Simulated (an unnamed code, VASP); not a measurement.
## Al31Ga5N36 (Al0.87Ga0.13N, wurtzite): VASP beside the unnamed code

Aim: how closely do two programs agree when they are given the same cell, functional and k mesh? The cell is invented: As first built, before any earlier steps moved the atoms or strained the cell (in the runner's words): 3x3x2 conventional cells of the AlN type (72 atoms: 36 N, 31 Al, 5 Ga); Al/Ga share their sites, the best of 600 random draws by like-pair counts in two shells; start lattice by linear mixing of the end members' cells; atoms moved at random by 0.02 A. It may not be a known or stable phase. Of the first pair: The structure shown is the start of the unnamed-code relaxation below; VASP solves that cell, so the two are compared at the walk's first step.

Calculated with the unnamed code; plane waves, with VASP 6.6.1 beside it; LDA.

### 1. Starting point

The cell holds 72 atoms: 36 N, 31 Al and 5 Ga. Its edges and angles: a = 9.365 Å, b = 9.365 Å, c = 10.010 Å, α = 90.0°, β = 90.0°, γ = 120.0°. It derives from AlN (AlN type, space group 186), repeated 3×3×2. As first built, before any earlier steps moved the atoms or strained the cell (in the runner's words): 3x3x2 conventional cells of the AlN type (72 atoms: 36 N, 31 Al, 5 Ga); Al/Ga share their sites, the best of 600 random draws by like-pair counts in two shells; start lattice by linear mixing of the end members' cells; atoms moved at random by 0.02 A.

Structure file:

```cif
data_structure
_symmetry_space_group_name_H-M 'P 1'
_symmetry_Int_Tables_number 1
_cell_length_a 9.3651
_cell_length_b 9.3651
_cell_length_c 10.0101
_cell_angle_alpha 90.000
_cell_angle_beta 90.000
_cell_angle_gamma 120.000
_cell_volume 760.32
loop_
_atom_site_label
_atom_site_type_symbol
_atom_site_fract_x
_atom_site_fract_y
_atom_site_fract_z
_atom_site_occupancy
N1 N 0.11117 0.22185 0.19077 1
N2 N 0.22175 0.10955 0.43978 1
N3 N 0.11233 0.22370 0.68652 1
N4 N 0.22072 0.11084 0.93865 1
N5 N 0.11319 0.55618 0.18734 1
N6 N 0.22284 0.44165 0.44018 1
N7 N 0.11208 0.55689 0.68882 1
N8 N 0.22119 0.44506 0.93830 1
N9 N 0.11012 0.89012 0.18580 1
N10 N 0.22319 0.77512 0.44168 1
N11 N 0.10973 0.88754 0.68673 1
N12 N 0.22162 0.77339 0.93797 1
N13 N 0.43987 0.21628 0.19120 1
N14 N 0.55794 0.11158 0.43864 1
N15 N 0.44793 0.22239 0.69026 1
N16 N 0.55530 0.10974 0.94007 1
N17 N 0.44031 0.55563 0.18757 1
N18 N 0.55786 0.44451 0.44086 1
N19 N 0.44403 0.55745 0.68993 1
N20 N 0.55553 0.44535 0.93831 1
N21 N 0.44661 0.88572 0.19002 1
N22 N 0.55857 0.78118 0.43752 1
N23 N 0.44011 0.88733 0.69194 1
N24 N 0.55469 0.77787 0.93937 1
N25 N 0.77723 0.22120 0.19141 1
N26 N 0.88978 0.11632 0.43775 1
N27 N 0.77776 0.22254 0.68942 1
N28 N 0.88922 0.11495 0.93768 1
N29 N 0.77288 0.55867 0.18920 1
N30 N 0.89197 0.44728 0.44236 1
N31 N 0.77511 0.55216 0.68987 1
N32 N 0.89275 0.44803 0.93580 1
N33 N 0.78164 0.89352 0.19423 1
N34 N 0.89262 0.77642 0.43793 1
N35 N 0.77822 0.88972 0.68931 1
N36 N 0.88862 0.77921 0.93981 1
Al37 Al 0.11343 0.22602 0.00120 1
Al38 Al 0.22288 0.11663 0.25056 1
Al39 Al 0.22418 0.10985 0.74751 1
Al40 Al 0.11254 0.55367 0.99942 1
Al41 Al 0.22208 0.44617 0.25084 1
Al42 Al 0.10868 0.55329 0.49829 1
Al43 Al 0.11767 0.89086 0.99869 1
Al44 Al 0.22209 0.77728 0.24980 1
Al45 Al 0.11158 0.88823 0.49724 1
Al46 Al 0.22489 0.78265 0.75200 1
Al47 Al 0.44671 0.22300 0.00030 1
Al48 Al 0.55664 0.11313 0.25093 1
Al49 Al 0.44349 0.22134 0.49953 1
Al50 Al 0.55600 0.11239 0.74828 1
Al51 Al 0.44846 0.55893 0.00039 1
Al52 Al 0.44746 0.55325 0.49543 1
Al53 Al 0.44286 0.88857 0.99674 1
Al54 Al 0.55682 0.77493 0.24506 1
Al55 Al 0.44667 0.88623 0.49986 1
Al56 Al 0.55443 0.77369 0.74938 1
Al57 Al 0.77274 0.22162 0.00014 1
Al58 Al 0.88754 0.11118 0.24753 1
Al59 Al 0.77469 0.22307 0.50098 1
Al60 Al 0.77668 0.55318 0.99803 1
Al61 Al 0.88891 0.44434 0.24795 1
Al62 Al 0.77475 0.55639 0.50259 1
Al63 Al 0.89151 0.44390 0.74790 1
Al64 Al 0.77448 0.88337 0.99948 1
Al65 Al 0.88569 0.77570 0.24742 1
Al66 Al 0.77730 0.88398 0.49966 1
Al67 Al 0.88518 0.77541 0.75082 1
Ga68 Ga 0.11013 0.22025 0.50138 1
Ga69 Ga 0.22160 0.44470 0.74994 1
Ga70 Ga 0.55420 0.44427 0.24955 1
Ga71 Ga 0.55463 0.44255 0.75196 1
Ga72 Ga 0.88968 0.11002 0.75178 1
```

### 2. The unnamed code: relaxation, LDA

The unnamed code runs on its default PAW (the set named soft_2) files.

The two programs are compared at the cell with which this relaxation starts, whose forces are those of its first step.

Contents of input.yaml:

```yaml
crystal:
  lattice:
    - [9.36513, 0.0, 0.0]
    - [-4.68257, 8.11044, 0.0]
    - [0.0, 0.0, 10.0101]
  atoms:
    - { symbol: "N", position: [0.11117, 0.22185, 0.19077] }
    - { symbol: "N", position: [0.22175, 0.10955, 0.43978] }
    - { symbol: "N", position: [0.11233, 0.2237, 0.68652] }
    - { symbol: "N", position: [0.22072, 0.11085, 0.93865] }
    - { symbol: "N", position: [0.1132, 0.55619, 0.18734] }
    - { symbol: "N", position: [0.22284, 0.44165, 0.44018] }
    - { symbol: "N", position: [0.11208, 0.55689, 0.68882] }
    - { symbol: "N", position: [0.22119, 0.44505, 0.9383] }
    - { symbol: "N", position: [0.11012, 0.89013, 0.1858] }
    - { symbol: "N", position: [0.22318, 0.77512, 0.44168] }
    - { symbol: "N", position: [0.10973, 0.88753, 0.68673] }
    - { symbol: "N", position: [0.22163, 0.77339, 0.93797] }
    - { symbol: "N", position: [0.43987, 0.21628, 0.1912] }
    - { symbol: "N", position: [0.55795, 0.11159, 0.43864] }
    - { symbol: "N", position: [0.44793, 0.22239, 0.69026] }
    - { symbol: "N", position: [0.5553, 0.10973, 0.94007] }
    - { symbol: "N", position: [0.44031, 0.55563, 0.18757] }
    - { symbol: "N", position: [0.55786, 0.44451, 0.44086] }
    - { symbol: "N", position: [0.44403, 0.55746, 0.68993] }
    - { symbol: "N", position: [0.55553, 0.44535, 0.93831] }
    - { symbol: "N", position: [0.44661, 0.88572, 0.19002] }
    - { symbol: "N", position: [0.55858, 0.78118, 0.43752] }
    - { symbol: "N", position: [0.44011, 0.88733, 0.69194] }
    - { symbol: "N", position: [0.55469, 0.77788, 0.93937] }
    - { symbol: "N", position: [0.77723, 0.2212, 0.19141] }
    - { symbol: "N", position: [0.88978, 0.11632, 0.43775] }
    - { symbol: "N", position: [0.77776, 0.22254, 0.68942] }
    - { symbol: "N", position: [0.88922, 0.11495, 0.93768] }
    - { symbol: "N", position: [0.77288, 0.55868, 0.1892] }
    - { symbol: "N", position: [0.89197, 0.44727, 0.44236] }
    - { symbol: "N", position: [0.77511, 0.55216, 0.68987] }
    - { symbol: "N", position: [0.89275, 0.44803, 0.9358] }
    - { symbol: "N", position: [0.78164, 0.89352, 0.19423] }
    - { symbol: "N", position: [0.89262, 0.77642, 0.43793] }
    - { symbol: "N", position: [0.77822, 0.88972, 0.68931] }
    - { symbol: "N", position: [0.88862, 0.7792, 0.93981] }
    - { symbol: Al, position: [0.11343, 0.22602, 0.0012] }
    - { symbol: Al, position: [0.22288, 0.11663, 0.25056] }
    - { symbol: Al, position: [0.22418, 0.10985, 0.74751] }
    - { symbol: Al, position: [0.11255, 0.55367, 0.99942] }
    - { symbol: Al, position: [0.22208, 0.44616, 0.25084] }
    - { symbol: Al, position: [0.10868, 0.55329, 0.49829] }
    - { symbol: Al, position: [0.11768, 0.89087, 0.99869] }
    - { symbol: Al, position: [0.22209, 0.77728, 0.2498] }
    - { symbol: Al, position: [0.11158, 0.88823, 0.49724] }
    - { symbol: Al, position: [0.22488, 0.78264, 0.752] }
    - { symbol: Al, position: [0.44671, 0.223, 0.0003] }
    - { symbol: Al, position: [0.55664, 0.11313, 0.25093] }
    - { symbol: Al, position: [0.4435, 0.22135, 0.49953] }
    - { symbol: Al, position: [0.556, 0.11238, 0.74828] }
    - { symbol: Al, position: [0.44845, 0.55893, 0.00039] }
    - { symbol: Al, position: [0.44746, 0.55325, 0.49543] }
    - { symbol: Al, position: [0.44285, 0.88857, 0.99674] }
    - { symbol: Al, position: [0.55682, 0.77493, 0.24506] }
    - { symbol: Al, position: [0.44667, 0.88623, 0.49986] }
    - { symbol: Al, position: [0.55443, 0.7737, 0.74938] }
    - { symbol: Al, position: [0.77274, 0.22162, 0.00014] }
    - { symbol: Al, position: [0.88754, 0.11118, 0.24753] }
    - { symbol: Al, position: [0.77469, 0.22307, 0.50098] }
    - { symbol: Al, position: [0.77668, 0.55318, 0.99803] }
    - { symbol: Al, position: [0.88891, 0.44434, 0.24795] }
    - { symbol: Al, position: [0.77475, 0.5564, 0.50259] }
    - { symbol: Al, position: [0.89151, 0.4439, 0.7479] }
    - { symbol: Al, position: [0.77448, 0.88337, 0.99948] }
    - { symbol: Al, position: [0.88569, 0.77571, 0.24742] }
    - { symbol: Al, position: [0.7773, 0.88398, 0.49966] }
    - { symbol: Al, position: [0.88518, 0.77541, 0.75082] }
    - { symbol: Ga, position: [0.11014, 0.22025, 0.50138] }
    - { symbol: Ga, position: [0.2216, 0.4447, 0.74994] }
    - { symbol: Ga, position: [0.5542, 0.44427, 0.24955] }
    - { symbol: Ga, position: [0.55463, 0.44255, 0.75196] }
    - { symbol: Ga, position: [0.88968, 0.11002, 0.75178] }
kpoints:
  mp_grid: { grid: [2, 2, 2] }
hamiltonian:
  xc: lda
scf:
  occupations: { method: fixed }
output:
  forces: true
  stress: true
relax:
  f_tol: 0.02
  max_steps: 45
  cell: { stress_tol: 0.1 }
```

Launch:

```console
> dft run input.yaml --threads 8 --pin off --max-ram 15360MiB --backend cpu --events-out ev --progress --plain --runs-dir out
```

Numbers of over 12 decimals in the logs are rounded to 6 here.

The program printed:

```text
The last accepted step is kept in <dir> (removed where the run ends without a failure and the disk answers)
Engine: dft, aarch64-unknown-linux-gnu
Pseudopotentials: kind: paw
Pseudopotential: N, paw, valence charge 5, recommended cutoff 420 eV (normal), N.paw
Pseudopotential: Al, paw, valence charge 3, recommended cutoff 420 eV (normal), Al.paw
Pseudopotential: Ga, paw, valence charge 13, recommended cutoff 420 eV (normal), Ga.paw
Functional definition: SPW92
  exchange = slater_x
  correlation = pw_c
Crystal: 72 atoms, lattice volume = 760.320 Å³
Basis set: ecut = 420 eV, 14865 PW (Γ)
Bands: 241, of which v1, the nominal top of the filled ones, is band 169 counted from 1 (168 counted from 0)
Symmetry: 1 space group operations
Space group: P1 (ITA 1), of the structure as read, at distance tolerance 9.1e-5 Å
k-points: 8
Non-local potential: N, projectors of the file, l = 0: 2, l = 1: 2, l = 2: 1
Non-local potential: Al, projectors of the file, l = 0: 2, l = 1: 2, l = 2: 1
Non-local potential: Ga, projectors of the file, l = 0: 2, l = 1: 2, l = 2: 3, l = 3: 1
PAW form: soft (Blöchl's): semilocal exchange-correlation on the pseudo side does not see the compensation charge
PAW frozen core: N, regenerated for the run's functional, and the local potential with it (the file was generated under x = pbe(κ = 0.804, μ = 0.219515), c = pbe(β = 0.066725))
PAW frozen core: Al, regenerated for the run's functional, and the local potential with it (the file was generated under x = pbe(κ = 0.804, μ = 0.219515), c = pbe(β = 0.066725))
PAW frozen core: Ga, regenerated for the run's functional, and the local potential with it (the file was generated under x = pbe(κ = 0.804, μ = 0.219515), c = pbe(β = 0.066725))
PAW one-centre angular grid: N, 110 points (default); XC on 64 Gauss nodes
PAW one-centre angular grid: Al, 110 points (default); XC on 64 Gauss nodes
PAW one-centre angular grid: Ga, 590 points (default); XC on 64 Gauss nodes
Initial density: superposition of atomic densities (neutral atoms: chi_scale 0, normalization atom), corrected by the library's trained network
Initial wavefunctions: pseudopotential atomic-orbital guess
Functional: x = slater, c = lda
SCF iter   1: F=—  HF=-47994.616680 eV  |F-HF|=—  |Δ(HF+E_count)|=         —  Δρ=9.84e-3  dr2=8.23e-1  ethr=1.77e-3  ⟨swp⟩=4.5  Hψ=6534  notcnv=0  defer=553
preconditioner: auto → Resta (q_TF=auto, 2.383 Å⁻¹)  ε∞=4.1  [insulator: Δε(μ)=3.750 eV  Ē_g=14.024 eV  n_scr=162 (ndim 8)  ℏωp=24.8 eV  f_vac=0.000  ε∞_Penn≈4.1]
SCF iter   2: F=—  HF=-47994.374151 eV  |F-HF|=—  |Δ(HF+E_count)|=   2.43e-1  Δρ=3.21e-3  dr2=4.55e-2  ethr=2.44e-4  ⟨swp⟩=2.2  Hψ=2766  notcnv=0  defer=558
SCF iter   3: F=—  HF=-47994.359508 eV  |F-HF|=—  |Δ(HF+E_count)|=   1.46e-2  Δρ=1.44e-3  dr2=1.03e-2  ethr=1.34e-5  ⟨swp⟩=2.0  Hψ=1512  notcnv=0  defer=376
automatic band count: iteration 3 solves 218 bands in place of 241: the levels show a gap, and the empty bands left out lie too high to hold charge; the band table lists the bands solved (type scf.n_extra_bands for more)
SCF iter   4: F=—  HF=-47994.355487 eV  |F-HF|=—  |Δ(HF+E_count)|=   4.02e-3  Δρ=1.71e-4  dr2=1.62e-4  ethr=3.06e-6  ⟨swp⟩=2.1  Hψ=2268  notcnv=0  defer=376
SCF iter   5: F=—  HF=-47994.355466 eV  |F-HF|=—  |Δ(HF+E_count)|=   2.12e-5  Δρ=9.81e-5  dr2=7.19e-5  ethr=4.78e-8  ⟨swp⟩=2.0  Hψ=2742  notcnv=0  defer=364
SCF iter   6: F=—  HF=-47994.356067 eV  |F-HF|=—  |Δ(HF+E_count)|=   6.01e-4  Δρ=1.73e-5  dr2=2.27e-6  ethr=2.13e-8  ⟨swp⟩=2.0  Hψ=3086  notcnv=0  defer=359
SCF iter   7: F=—  HF=-47994.356066 eV  |F-HF|=—  |Δ(HF+E_count)|=   5.10e-7  Δρ=6.72e-6  dr2=3.46e-7  ethr=6.70e-10  ⟨swp⟩=2.0  Hψ=2734  notcnv=0  defer=359
SCF iter   8: F=-47994.356066 eV  HF=-47994.356066 eV  |F-HF|=4.70e-8  |Δ(HF+E_count)|=   1.21e-7  Δρ=2.71e-6  dr2=4.79e-8  ethr=2.96e-11  ⟨swp⟩=4.0  Hψ=5557  notcnv=0
SCF 1 converged in 8 iterations: F = -47994.356066 eV  dr2 = 4.79e-8
  greatest PAW one-centre occupation: 0.996 electrons in one spin orbital (limit 2), on the Ga atom at site 67 (counted from 0), in its partial waves of l = 2
relax step   1: F+E_penalty+E_count = -47994.35606626 eV  Δ(F+E_penalty+E_count) = +0.000e0 eV  max|allowed force component| = 1.938e0 eV/Å  Δτ_max = 0.0000 Å  P = -3.944 GPa  Ω = 760.320 Å³  (8 SCF iters, dr2 threshold 1.00e-7 eV, accepted)
Crystal: 72 atoms, lattice volume = 752.049 Å³
Basis set: ecut = 420 eV, 14717 PW (Γ)
Initial density: handed on by an earlier stage of this run
Initial wavefunctions: those handed on with the density
iter 1 solved again at ethr=7.41e-5 eV; its pass at ethr=3.10e-3 eV (dr2=2.50e-1 eV) is discarded
SCF iter   1: F=—  HF=-47995.573345 eV  |F-HF|=—  |Δ(HF+E_count)|=         —  Δρ=5.47e-3  dr2=2.53e-1  ethr=7.41e-5  ⟨swp⟩=1.6  Hψ=5510  notcnv=0  defer=372
[...]
atom  32  N     -0.00064197     0.00042177    -0.00032501
  atom  33  N     -0.00010818    -0.00006547     0.00069417
  atom  34  N     -0.00005254     0.00003754     0.00019535
  atom  35  N     -0.00035632     0.00001233     0.00053604
  atom  36  N     -0.00046312    -0.00001054    -0.00001013
  atom  37  Al    -0.00062292    -0.00023066    -0.00039938
  atom  38  Al     0.00002338     0.00096773     0.00012491
  atom  39  Al     0.00071923     0.00010542     0.00080470
  atom  40  Al     0.00028132     0.00025972     0.00003877
  atom  41  Al     0.00023857     0.00002233    -0.00026009
  atom  42  Al     0.00023682    -0.00018171    -0.00027970
  atom  43  Al     0.00006732    -0.00007223     0.00027930
  atom  44  Al    -0.00027487     0.00047902    -0.00033854
  atom  45  Al     0.00019126     0.00047538    -0.00012143
  atom  46  Al     0.00054642    -0.00004882     0.00052993
  atom  47  Al     0.00024748     0.00008393    -0.00019295
  atom  48  Al    -0.00029511     0.00036440    -0.00010590
  atom  49  Al     0.00000290     0.00001966     0.00009784
  atom  50  Al     0.00022961     0.00012496     0.00030753
  atom  51  Al    -0.00007862     0.00012377    -0.00038008
  atom  52  Al    -0.00023409    -0.00098308    -0.00061164
  atom  53  Al    -0.00010542     0.00007069     0.00033359
  atom  54  Al    -0.00007592     0.00008010    -0.00091015
  atom  55  Al     0.00011606    -0.00015169    -0.00074161
[...]
atom  65  Al    -0.00014528    -0.00058349    -0.00063585
  atom  66  Al    -0.00029962     0.00024632     0.00016293
  atom  67  Al    -0.00000962    -0.00022075     0.00088872
  atom  68  Ga    -0.00072239     0.00006406    -0.00107589
  atom  69  Ga     0.00007981     0.00162246    -0.00023518
  atom  70  Ga     0.00050293     0.00042917     0.00011586
  atom  71  Ga     0.00058370     0.00078354     0.00013696
  atom  72  Ga    -0.00083391    -0.00055041    -0.00053687
  max |Σ_I F_I| component: 2.07e-4 eV/Å
--- Stress (GPa, compression-positive) ---
       -0.007896      -0.000500      -0.000309
       -0.000500      -0.007010      -0.000299
       -0.000309      -0.000300       0.000276
  P = ⅓ Tr σ = -0.0049 GPa (-0.049 kbar)
--- Relaxed structure (5 steps of the walk, 5 accepted, 2 SCFs on fresh bases) ---
  F+E_penalty+E_count = -47995.84816630 eV   max|allowed force component| = 1.622e-3 eV/Å   (the final SCF, on the basis selected at the relaxed cell)
  cell:  # Å, volume = 743.7290 Å³
    - [9.289662, 0.000257137, 0.000187974]
    - [-4.644613, 8.044521, 0.000140215]
    - [0.00020092, 0.000289059, 9.951938]
  atoms:
    - { symbol: N, position: [0.111354, 0.221849, 0.190933] }
    - { symbol: N, position: [0.224717, 0.108157, 0.437177] }
    - { symbol: N, position: [0.113305, 0.219825, 0.691603] }
    - { symbol: N, position: [0.222159, 0.110732, 0.940097] }
    - { symbol: N, position: [0.110871, 0.556015, 0.189614] }
    - { symbol: N, position: [0.224455, 0.449169, 0.437446] }
    - { symbol: N, position: [0.108867, 0.557953, 0.687642] }
    - { symbol: N, position: [0.222199, 0.444519, 0.945456] }
    - { symbol: N, position: [0.111020, 0.888277, 0.188609] }
    - { symbol: N, position: [0.222570, 0.778090, 0.438954] }
    - { symbol: N, position: [0.111237, 0.888841, 0.689220] }
    - { symbol: N, position: [0.222360, 0.777616, 0.939076] }
    - { symbol: N, position: [0.442409, 0.217166, 0.188087] }
    - { symbol: N, position: [0.555383, 0.110575, 0.438902] }
    - { symbol: N, position: [0.441893, 0.217028, 0.688710] }
    - { symbol: N, position: [0.555906, 0.110825, 0.938987] }
    - { symbol: N, position: [0.442837, 0.558324, 0.189077] }
    - { symbol: N, position: [0.555799, 0.444081, 0.444615] }
    - { symbol: N, position: [0.446582, 0.560093, 0.687079] }
    - { symbol: N, position: [0.555737, 0.444397, 0.944633] }
    - { symbol: N, position: [0.444401, 0.888734, 0.188913] }
    - { symbol: N, position: [0.555549, 0.778140, 0.438612] }
    - { symbol: N, position: [0.444445, 0.888671, 0.689211] }
    - { symbol: N, position: [0.555849, 0.777948, 0.939158] }
[...]
- { symbol: N, position: [0.782970, 0.558033, 0.188332] }
    - { symbol: N, position: [0.888918, 0.444311, 0.438693] }
    - { symbol: N, position: [0.783030, 0.558076, 0.688391] }
    - { symbol: N, position: [0.889160, 0.444133, 0.939175] }
    - { symbol: N, position: [0.777527, 0.887945, 0.189779] }
    - { symbol: N, position: [0.889346, 0.777815, 0.438964] }
    - { symbol: N, position: [0.775543, 0.884046, 0.687729] }
    - { symbol: N, position: [0.889064, 0.777961, 0.939002] }
    - { symbol: Al, position: [0.111664, 0.221665, 0.00121755] }
    - { symbol: Al, position: [0.221825, 0.109662, 0.248191] }
    - { symbol: Al, position: [0.222460, 0.109066, 0.750375] }
    - { symbol: Al, position: [0.110641, 0.556074, 1.000039] }
    - { symbol: Al, position: [0.221696, 0.444826, 0.248101] }
    - { symbol: Al, position: [0.110888, 0.556268, 0.497841] }
    - { symbol: Al, position: [0.111015, 0.888402, 0.998778] }
    - { symbol: Al, position: [0.222401, 0.777982, 0.248737] }
    - { symbol: Al, position: [0.111187, 0.888140, 0.498806] }
    - { symbol: Al, position: [0.222418, 0.778369, 0.748645] }
    - { symbol: Al, position: [0.444287, 0.221009, -0.000923876] }
    - { symbol: Al, position: [0.555518, 0.110083, 0.249070] }
    - { symbol: Al, position: [0.444502, 0.220789, 0.499159] }
    - { symbol: Al, position: [0.555170, 0.110081, 0.748962] }
    - { symbol: Al, position: [0.445151, 0.556670, 0.000320139] }
    - { symbol: Al, position: [0.444885, 0.556809, 0.498153] }
    - { symbol: Al, position: [0.444550, 0.888754, 0.998730] }
    - { symbol: Al, position: [0.555737, 0.778745, 0.249114] }
    - { symbol: Al, position: [0.444508, 0.888739, 0.498601] }
    - { symbol: Al, position: [0.555784, 0.778736, 0.749138] }
    - { symbol: Al, position: [0.777237, 0.222685, 9.562404448236924e-5] }
    - { symbol: Al, position: [0.888253, 0.110592, 0.247947] }
    - { symbol: Al, position: [0.777024, 0.222377, 0.497907] }
    - { symbol: Al, position: [0.779156, 0.556109, 0.998995] }
    - { symbol: Al, position: [0.889565, 0.444341, 0.249077] }
    - { symbol: Al, position: [0.779199, 0.556063, 0.499013] }
    - { symbol: Al, position: [0.889195, 0.444747, 0.749113] }
    - { symbol: Al, position: [0.777253, 0.887499, 1.000074] }
    - { symbol: Al, position: [0.889918, 0.778436, 0.249004] }
    - { symbol: Al, position: [0.777009, 0.887679, 0.497908] }
    - { symbol: Al, position: [0.889855, 0.778084, 0.748897] }
    - { symbol: Ga, position: [0.111280, 0.221906, 0.497916] }
    - { symbol: Ga, position: [0.222301, 0.445841, 0.751117] }
    - { symbol: Ga, position: [0.555873, 0.444117, 0.249836] }
    - { symbol: Ga, position: [0.556321, 0.444298, 0.749699] }
    - { symbol: Ga, position: [0.887176, 0.109853, 0.751042] }
```

The job ended after 76 s (8 threads of Arm Neoverse V2, shared host; peak memory 6.2 GiB).

In the SCF lines HF is the Harris–Foulkes energy and dr2 the Hartree energy of the density residual, in eV; the loop may stop once dr2 is under the threshold and the program's other checks hold. Hψ counts applications of the Hamiltonian.

(Continued in part 2 of 2.)

[Lines on the potential files, build, host, timing and source positions are cut from VASP's logs without a mark.]

[Logs are printed without paths, hosts, clocks, repeated set-up lines and the standing remarks that a program may print on its own settings, such as how far it seeks lower states.]

[Hosts, paths, dates, database ids (printed as entryN), source tags and the programs' standing remarks are cut or masked in the printed files.]

[VASP runs that did not converge can be left out without a line of their own.]
